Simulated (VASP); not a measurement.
A run of VASP 6.6.1 is set up as follows.

Contents of INCAR:

```
SYSTEM = Y8Au7
PREC = Accurate
ENCUT = 520
EDIFF = 1E-6
ISMEAR = 1
SIGMA = 0.15
LREAL = Auto
LASPH = .TRUE.
NELM = 80
ALGO = Fast
ISIF = 2
LWAVE = .FALSE.
LCHARG = .FALSE.
GGA = PE
NBANDS = 96
```

File KPOINTS:

```
regular mesh
0
G
  2 2 2
  0 0 0
```

The input POSCAR:

```
Y8Au7
1.0
    7.2037280000      0.0000000000      0.0000000000
    0.0000000000      7.2037280000      0.0000000000
    0.0000000000      0.0000000000      7.2037280000
Au Y
7 8
Direct
   -0.0000585808      0.0003997930      0.0070512102
   -0.0000653828      0.0003041481      0.4900178074
   -0.0000867606      0.5002540351      0.0414836596
   -0.0000602466      0.5004912734      0.4556031266
    0.4999355889      0.0003589808      0.7485321489
    0.4999379488      0.5003474590      0.0070381614
    0.4999351725      0.5003627289      0.4900308562
    0.2554518993      0.2448358683      0.2485724058
    0.2293663781      0.2709416569      0.7485327042
    0.2554656422      0.7558830650      0.2484992493
    0.2293504141      0.7297872713      0.7485449201
    0.7444047027      0.2448389223      0.2485893415
    0.7705274269      0.2709194462      0.7485428378
    0.7444045639      0.7558933374      0.2484917532
    0.7705029951      0.7297678369      0.7485286785
```

Potentials or basis: VASP PAW PBE potentials, release 64 (Au, Y_sv).

Command:

```sh
$ cat potpaw_PBE.64/Au/POTCAR potpaw_PBE.64/Y_sv/POTCAR > POTCAR
$ mpirun -np 1 vasp_std > vasp.out
```

Problem. Estimate the band gap on the k mesh.

Solution. None (metal or under the smearing width).

Problem. Estimate the pressure.

Solution. 0.6 GPa.

Stress tensor (GPa, compression positive):
```
 1.24  0.00  0.00
 0.00  1.24  0.00
 0.00  0.00 -0.56
```

Caveat: the k mesh is coarse (spacing up to 0.44 Å⁻¹), so the values aren't converged. Spin-orbit coupling is left out, which matters for the levels of Au.

The PBE single point behind this (15 atoms in its input) took 7.3 min on one MPI rank of Intel Xeon 6975P-C (Granite Rapids). The host was shared, so the time is rough.
